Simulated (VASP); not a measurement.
# CaC2 in VASP: single point with PBE0

Aim: the single point of CaC2 with PBE0.

All numbers are computed with VASP 6.6.1; they aren't measurements. Logs are shortened: lines on timing, memory, paths and dates and some standing lists are left out, and cuts for length are marked.

## (1) The cell of the first run

The typed cell holds 12 atoms: a = 8.357 Å, b = 8.325 Å, c = 3.847 Å, α = 62.74°, β = 86.88°, γ = 54.93°.

## (2) Single point, PBE0

POSCAR reads:

```
CaC2
1.0
   -2.0969010000      4.0841291300      6.9825603600
    4.4227459300      0.0000000000      7.0534447600
    3.2598234650      2.0420645650      0.0354422000
Ca C
4 8
Direct
    0.2944991431      0.4554847264      0.0890228337
    0.7944991431      0.9554847264      0.0890228337
    0.2055008569      0.0445152736      0.9109771663
    0.7055008569      0.5445152736      0.9109771663
    0.0702277106      0.4942202718      0.5705044292
    0.5702277106      0.9942202718      0.5705044292
    0.0352545900      0.9003012399      0.6404677814
    0.5352545900      0.4003012399      0.6404677814
    0.4647454100      0.5996987601      0.3595322186
    0.9647454100      0.0996987601      0.3595322186
    0.4297722894      0.0057797282      0.4294955708
    0.9297722894      0.5057797282      0.4294955708
```

INCAR.step1 reads:

```
SYSTEM = CaC2
PREC     = Accurate       ! precision mode
ENCUT    = 520            ! plane-wave cutoff, eV
EDIFF    = 1E-5           ! SCF threshold, eV
ISMEAR   = -1             ! smearing method
SIGMA    = 0.01           ! smearing width, eV
LREAL    = .False.        ! projectors in reciprocal space
LASPH    = .True.         ! aspherical terms in the spheres
NELM     = 120            ! most SCF steps
ALGO     = Normal         ! electronic algorithm
ISIF     = 2              ! what is computed and relaxed
LWAVE    = .True.         ! write WAVECAR
GGA      = PE             ! functional
NBANDS   = 48             ! bands
GGA_COMPAT= .False.      
LUSENCCL = .False.
```

INCAR.step2 reads:

```
SYSTEM = CaC2
PREC     = Accurate       ! precision mode
ENCUT    = 520            ! plane-wave cutoff, eV
EDIFF    = 1E-6           ! SCF threshold, eV
ISMEAR   = -1             ! smearing method
SIGMA    = 0.01           ! smearing width, eV
LREAL    = .False.        ! projectors in reciprocal space
LASPH    = .True.         ! aspherical terms in the spheres
NELM     = 120            ! most SCF steps
ALGO     = Normal         ! electronic algorithm
ISIF     = 2              ! what is computed and relaxed
LWAVE    = .False.        ! write WAVECAR
LCHARG   = .True.         ! write CHGCAR
GGA      = PE             ! functional
LHFCALC  = .True.         ! exact exchange
AEXX     = 0.25           ! exact-exchange fraction
PRECFOCK = Fast         
LELF     = .True.         ! ELF
LVHAR    = .True.       
ISTART   = 1            
NBANDS   = 48             ! bands
GGA_COMPAT= .False.      
LUSENCCL = .False.
```

KPOINTS reads:

```
regular mesh
0
Gamma
  1 1 2
  0 0 0
```

Potentials or basis: VASP PAW PBE potentials, release 64 (Ca_sv, C).

On the command line:

```console
cat potpaw_PBE.64/Ca_sv/POTCAR potpaw_PBE.64/C/POTCAR > POTCAR
cp INCAR.step1 INCAR
mpirun -np 1 vasp_std > vasp.out
cp INCAR.step2 INCAR
mpirun -np 1 vasp_std > vasp.out
```

OUTCAR:

```text
SYSTEM = CaC2
   PREC = Accurate
   ENCUT = 520
   EDIFF = 1E-6
   ISMEAR = -1
   LREAL = .False.
   LASPH = .True.
   NELM = 120
   ISIF = 2
   GGA = PE
   LHFCALC = .True.
   AEXX = 0.25
   PRECFOCK = Fast
   ISTART = 1

 ion  position               nearest neighbor table
   1  0.294  0.455  0.089-   5 2.55   8 2.55   5 2.59   7 2.59
   2  0.794  0.955  0.089-   6 2.55   7 2.55   6 2.59   8 2.59
   3  0.206  0.045  0.911-  11 2.55  10 2.55  11 2.59   9 2.59
   4  0.706  0.545  0.911-  12 2.55   9 2.55  12 2.59  10 2.59
   5  0.070  0.494  0.571-  12 1.25   1 2.55   1 2.59
   6  0.570  0.994  0.571-  11 1.25   2 2.55   2 2.59
   7  0.035  0.900  0.640-  10 1.25   2 2.55   1 2.59
   8  0.535  0.400  0.640-   9 1.25   1 2.55   2 2.59
   9  0.465  0.600  0.360-   8 1.25   4 2.55   3 2.59
  10  0.965  0.100  0.360-   7 1.25   3 2.55   4 2.59
  11  0.430  0.006  0.429-   6 1.25   3 2.55   3 2.59
  12  0.930  0.506  0.429-   5 1.25   4 2.55   4 2.59

  LATTYP: Found a triclinic cell.
 ALAT       =     8.3566293286
 B/A-ratio  =     1.1234223512
 C/A-ratio  =     1.1955735066
 COS(alpha) =     0.0041698934
 COS(beta)  =     0.3366144383
 COS(gamma) =     0.9124693069

  Lattice vectors:

 A1 = (  -2.0969010000,   4.0841291300,   6.9825603600)
 A2 = (   1.1629224650,   6.1261936950,   7.0180025600)
 A3 = (  -9.7794703950,   2.0420645650,  -0.1063266000)

Analysis of symmetry for initial positions (statically):
=====================================================================
 Subroutine PRICEL returns following result:

  LATTYP: Found a base centered monoclinic cell.
 ALAT       =     6.5200322614
 B/A-ratio  =     0.6263970739
 C/A-ratio  =     1.1181877502
 COS(beta)  =    -0.2771868661

  Lattice vectors:

 A1 = (   3.2598234650,  -2.0420645650,   0.0354422000)
 A2 = (   3.2598234650,   2.0420645650,   0.0354422000)
 A3 = (  -2.0969010000,   0.0000000000,   6.9825603600)

   2 primitive cells build up your supercell.

 Routine SETGRP: Setting up the symmetry group for a
 triclinic supercell.

 Subroutine GETGRP returns: Found  2 space group operations
 (whereof  2 operations were pure point group operations)
 out of a pool of  2 trial point group operations.

The static configuration has the point symmetry S_2 .

Analysis of symmetry for dynamics (positions and initial velocities):
=====================================================================
 Subroutine PRICEL returns following result:

  LATTYP: Found a base centered monoclinic cell.
 ALAT       =     6.5200322614
 B/A-ratio  =     0.6263970739
 C/A-ratio  =     1.1181877502
 COS(beta)  =    -0.2771868661

  Lattice vectors:

 A1 = (   3.2598234650,  -2.0420645650,   0.0354422000)
 A2 = (   3.2598234650,   2.0420645650,   0.0354422000)
 A3 = (  -2.0969010000,   0.0000000000,   6.9825603600)

   2 primitive cells build up your supercell.

 Routine SETGRP: Setting up the symmetry group for a
 triclinic supercell.

 Subroutine GETGRP returns: Found  2 space group operations
 (whereof  2 operations were pure point group operations)
 out of a pool of  2 trial point group operations.

The dynamic configuration has the point symmetry S_2 .

 Subroutine INISYM returns: Found  2 space group operations
 (whereof  2 operations are pure point group operations),
 and found     2 'primitive' translations

[... 60 lines left out ...]
|                                                                             |
|     Your reciprocal lattice and k-lattice belong to different lattice       |
|     classes:                                                                |
|                                                                             |
|        The reciprocal lattice is triclinic,                                 |
|        whereas your k-lattice is base-centered monoclinic.                  |
|                                                                             |
|     Results are often still useful ...                                      |
|                                                                             |
 -----------------------------------------------------------------------------

 Subroutine IBZKPT returns following result:
 ===========================================

 Found      2 irreducible k-points:

 Following reciprocal coordinates:
            Coordinates               Weight
  0.000000  0.000000  0.000000      1.000000
  0.000000  0.000000  0.500000      1.000000
   k-points           NKPTS =      2   k-points in BZ     NKDIM =      2   number of bands    NBANDS=     48
   number of dos      NEDOS =    301   number of ions     NIONS =     12
   total plane-waves  NPLWV = 122880
   dimension x,y,z NGX =    64 NGY =   64 NGZ =   30
   dimension x,y,z NGXF=   128 NGYF=  128 NGZF=   60
   ions per type =               4   8
   NGX,Y,Z   is equivalent  to a cutoff of  12.73, 12.78, 12.97 a.u.
   NGXF,Y,Z  is equivalent  to a cutoff of  25.46, 25.56, 25.93 a.u.
 SYSTEM =  CaC2
   PREC   = accura    normal or accurate (medium, high low for compatibility)
   ISTART =      1    job   : 0-new  1-cont  2-samecut
   ICHARG =      0    charge: 1-file 2-atom 10-const
   ISPIN  =      1    spin polarized calculation?
   LNONCOLLINEAR =      F non collinear calculations
   LSORBIT =      F    spin-orbit coupling
   LASPH  =      T    aspherical Exc in radial PAW
   ENCUT  =  520.0 eV  38.22 Ry    6.18 a.u.  15.54 15.48  7.15*2*pi/ulx,y,z
   NELM   =    120;   NELMIN=  2; NELMDL=  0     # of ELM steps
   EDIFF  = 0.1E-05   stopping-criterion for ELM
   LREAL  =      F    real-space projection
   EDIFFG = 0.1E-04   stopping-criterion for IOM
   NSW    =      0    number of steps for IOM
   IBRION =     -1    ionic relax: 0-MD 1-quasi-New 2-CG
   NFREE  =      0    steps in history (QN), initial steepest desc. (CG)
   ISIF   =      2    stress and relaxation
   ISYM   =      3    0-nonsym 1-usesym 2-fastsym
   POTIM  = 0.5000    time-step for ionic-motion
   TEBEG  =    0.0;   TEEND  =   0.0 temperature during run
   PSTRESS=    0.0 pullay stress
   NELECT =      72.0000    total number of electrons
   NUPDOWN=      -1.0000    fix difference up-down
   EMIN   =  10.00;   EMAX   =-10.00  energy-range for DOS
   EFERMI =   0.00;   METHOD = LEGACY
   ISMEAR =    -1;   SIGMA  =   0.01  broadening in eV -4-tet -1-fermi 0-gaus
   EFERMI_NEDOS =   21; number of points for ismear=-14 and -15
   IALGO  =     38    algorithm
   IMIX   =      1    mixing-type and parameters
     AMIX     =   0.40;   BMIX     =  1.00
     AMIX_MAG =   1.60;   BMIX_MAG =  1.00
  volume/ion in A,a.u.               =      15.54       104.90
  Fermi-wavevector in a.u.,A,eV,Ry     =   1.191976  2.252509 19.331266  1.420808
  Thomas-Fermi vector in A             =   2.328026
   LORBIT       =      0    0 simple, 1 ext, 2 COOP (PROOUT), +10 PAW based schemes
   GGA     = PE    functional components
   LHFCALC =     T    Hartree Fock is set to
   PRECFOCK=fast      Normal, Fast or Accurate (Low or Medium for compatibility)
   ENCUT4O =  -1.0   cutoff for four orbital integrals eV
   NKREDX  =     1    reduce k-point grid by
   NKREDY  =     1    reduce k-point grid by
   NKREDZ  =     1    reduce k-point grid by
   AEXX    =    0.2500 exact exchange contribution
   HFSCREEN=    0.0000 screening length (either q_TF or 0.3 A-1)
   HFSCREENC=   0.0000 screening length for correlation (either q_TF or 0.3 A-1)
   ENCUTFOCK=  -1.0 apply spherical cutoff to Coloumb kernel
   IVDW    =     0    specifies the selected vdW correction
   LEPSILON=     F    determine dielectric tensor
   LRPA    =     F    only Hartree local field effects (RPA)
 non-spin polarized calculation
  energy-cutoff  :      520.00
  volume of cell :      186.53
 maximum number of plane-waves:      5044
 NGX is ok and might be reduce to    64
  NGX = 36; NGY = 36; NGZ = 16

 number of electron      72.0000002 magnetization

 Free energy of the ion-electron system (eV)
  ---------------------------------------------------
  ext. energy  EPLUGINS =         0.00000000
  ---------------------------------------------------
  free energy    TOTEN  =       -96.80133752 eV

  energy without entropy =      -96.80133752  energy(sigma->0) =      -96.80133752

 E-fermi :   0.0089     XC(G=0):  -7.4955

 val. band max:       -0.3362439400   @ k =   0.0000   0.0000   0.0000
 cond. band min:       3.9548230864   @ k =   0.0000   0.0000   0.5000
 fundamental gap:      4.2910670264
 Fermi energy:         0.0088681466

 k-point     1 :       0.0000    0.0000    0.0000
  band No.  band energies     occupation
      1     -41.2350      2.00000
      2     -41.2253      2.00000
      3     -41.2202      2.00000
      4     -41.2180      2.00000
      5     -20.9885      2.00000
      6     -20.9599      2.00000
[... 40 lines left out ...]
     47       8.9367      0.00000
     48       9.0501      0.00000

 k-point     2 :       0.0000    0.0000    0.5000
  band No.  band energies     occupation
      1     -41.2202      2.00000
      2     -41.2180      2.00000
      3     -41.2178      2.00000
      4     -41.2126      2.00000
      5     -20.9599      2.00000
      6     -20.9567      2.00000
[... 40 lines left out ...]
     47       9.5236      0.00000
     48       9.5501      0.00000

------------------------ aborting loop because EDIFF is reached ----------------------------------------

  FORCE on cell =-STRESS in cart. coord.  units (eV):
  Direction    XX          YY          ZZ          XY          YZ          ZX
  --------------------------------------------------------------------------------------
  -------------------------------------------------------------------------------------
  Total        5.7111525      1.4175880      0.7450736      0.0001237     -0.0003349     -1.5898569
  in kB       49.0546764     12.1760576      6.3996440      0.0010629     -0.0028765    -13.6557225
  external PRESSURE =      22.5434593 kB  Pullay stress =       0.0000000 kB

 VOLUME and BASIS-vectors are now :
 -----------------------------------------------------------------------------
  energy-cutoff  :      520.00
  volume of cell :      186.53
      direct lattice vectors                 reciprocal lattice vectors
    -2.096901000  4.084129130  6.982560360    -0.077217692  0.122425120  0.048418077
     4.422745930  0.000000000  7.053444760     0.075665676 -0.122425120  0.094329787
     3.259823465  2.042064565  0.035442200     0.154435383  0.244850241 -0.096836154

 POSITION                                       TOTAL-FORCE (eV/Angst)
 -----------------------------------------------------------------------------------
      1.68716      1.38456      5.27225        -0.000010     -0.058559      0.001283
      2.85008      3.42663     12.29025        -0.000010     -0.058559      0.001283
      2.73559      2.69957      1.78120         0.000010      0.058559     -0.001283
      3.89851      4.74163      8.79920         0.000010      0.058559     -0.001283
      3.89829      1.45183      3.99654        -0.021365     -0.518054     -0.663145
      5.06122      3.49389     11.01455        -0.021365     -0.518054     -0.663145
      5.99569      1.45186      6.61909         0.021363     -0.518307      0.662349
      2.73587      3.49393      6.58365         0.021363     -0.518307      0.662349
      2.84980      2.63227      7.48780        -0.021363      0.518307     -0.662349
     -0.41002      4.67433      7.45236        -0.021363      0.518307     -0.662349
      0.52445      2.63230      3.05690         0.021365      0.518054      0.663145
      1.68737      4.67437     10.07490         0.021365      0.518054      0.663145
 -----------------------------------------------------------------------------------
    total drift:                               -0.000000     -0.000000      0.000000

  FREE ENERGIE OF THE ION-ELECTRON SYSTEM (eV)
  ---------------------------------------------------
  free  energy   TOTEN  =       -96.8013375201 eV

  energy  without entropy=      -96.8013375201  energy(sigma->0) =      -96.80133752
```

It took 93 s on 1 × NVIDIA H100 80GB with 1 thread of AMD EPYC 7R13 (Zen 3), shared host; peak memory 1.3 GiB.

What came out:

| Quantity | Value |
| --- | --- |
| Free energy | -96.8013 eV |
| Pressure | 2.3 GPa |
| Largest force | 0.842 eV/Å |
| Band gap on the k mesh | 4.29 eV |

Forces on the atoms (eV/Å):
```
Ca   0.000 -0.059  0.001
Ca   0.000 -0.059  0.001
Ca   0.000  0.059 -0.001
Ca   0.000  0.059 -0.001
C   -0.021 -0.518 -0.663
C   -0.021 -0.518 -0.663
C    0.021 -0.518  0.662
C    0.021 -0.518  0.662
C   -0.021  0.518 -0.662
C   -0.021  0.518 -0.662
C    0.021  0.518  0.663
C    0.021  0.518  0.663
```

Levels at points of the mesh, in eV from the valence-band top:
| k point | band 34 | band 35 | band 36 | band 37 | band 38 | band 39 |
| --- | --- | --- | --- | --- | --- | --- |
| (0.00, 0.00, 0.00) | -0.30 | -0.21 | 0.00 | 5.29 | 5.69 | 6.37 |
| (0.00, 0.00, 0.50) | -0.62 | -0.56 | -0.21 | 4.29 | 5.30 | 7.44 |

Caveat: the k points lie up to 0.96 Å⁻¹ apart, too coarse for converged energies, forces and pressures; the PAW data sets were made with another functional, which shifts forces and pressure a little.
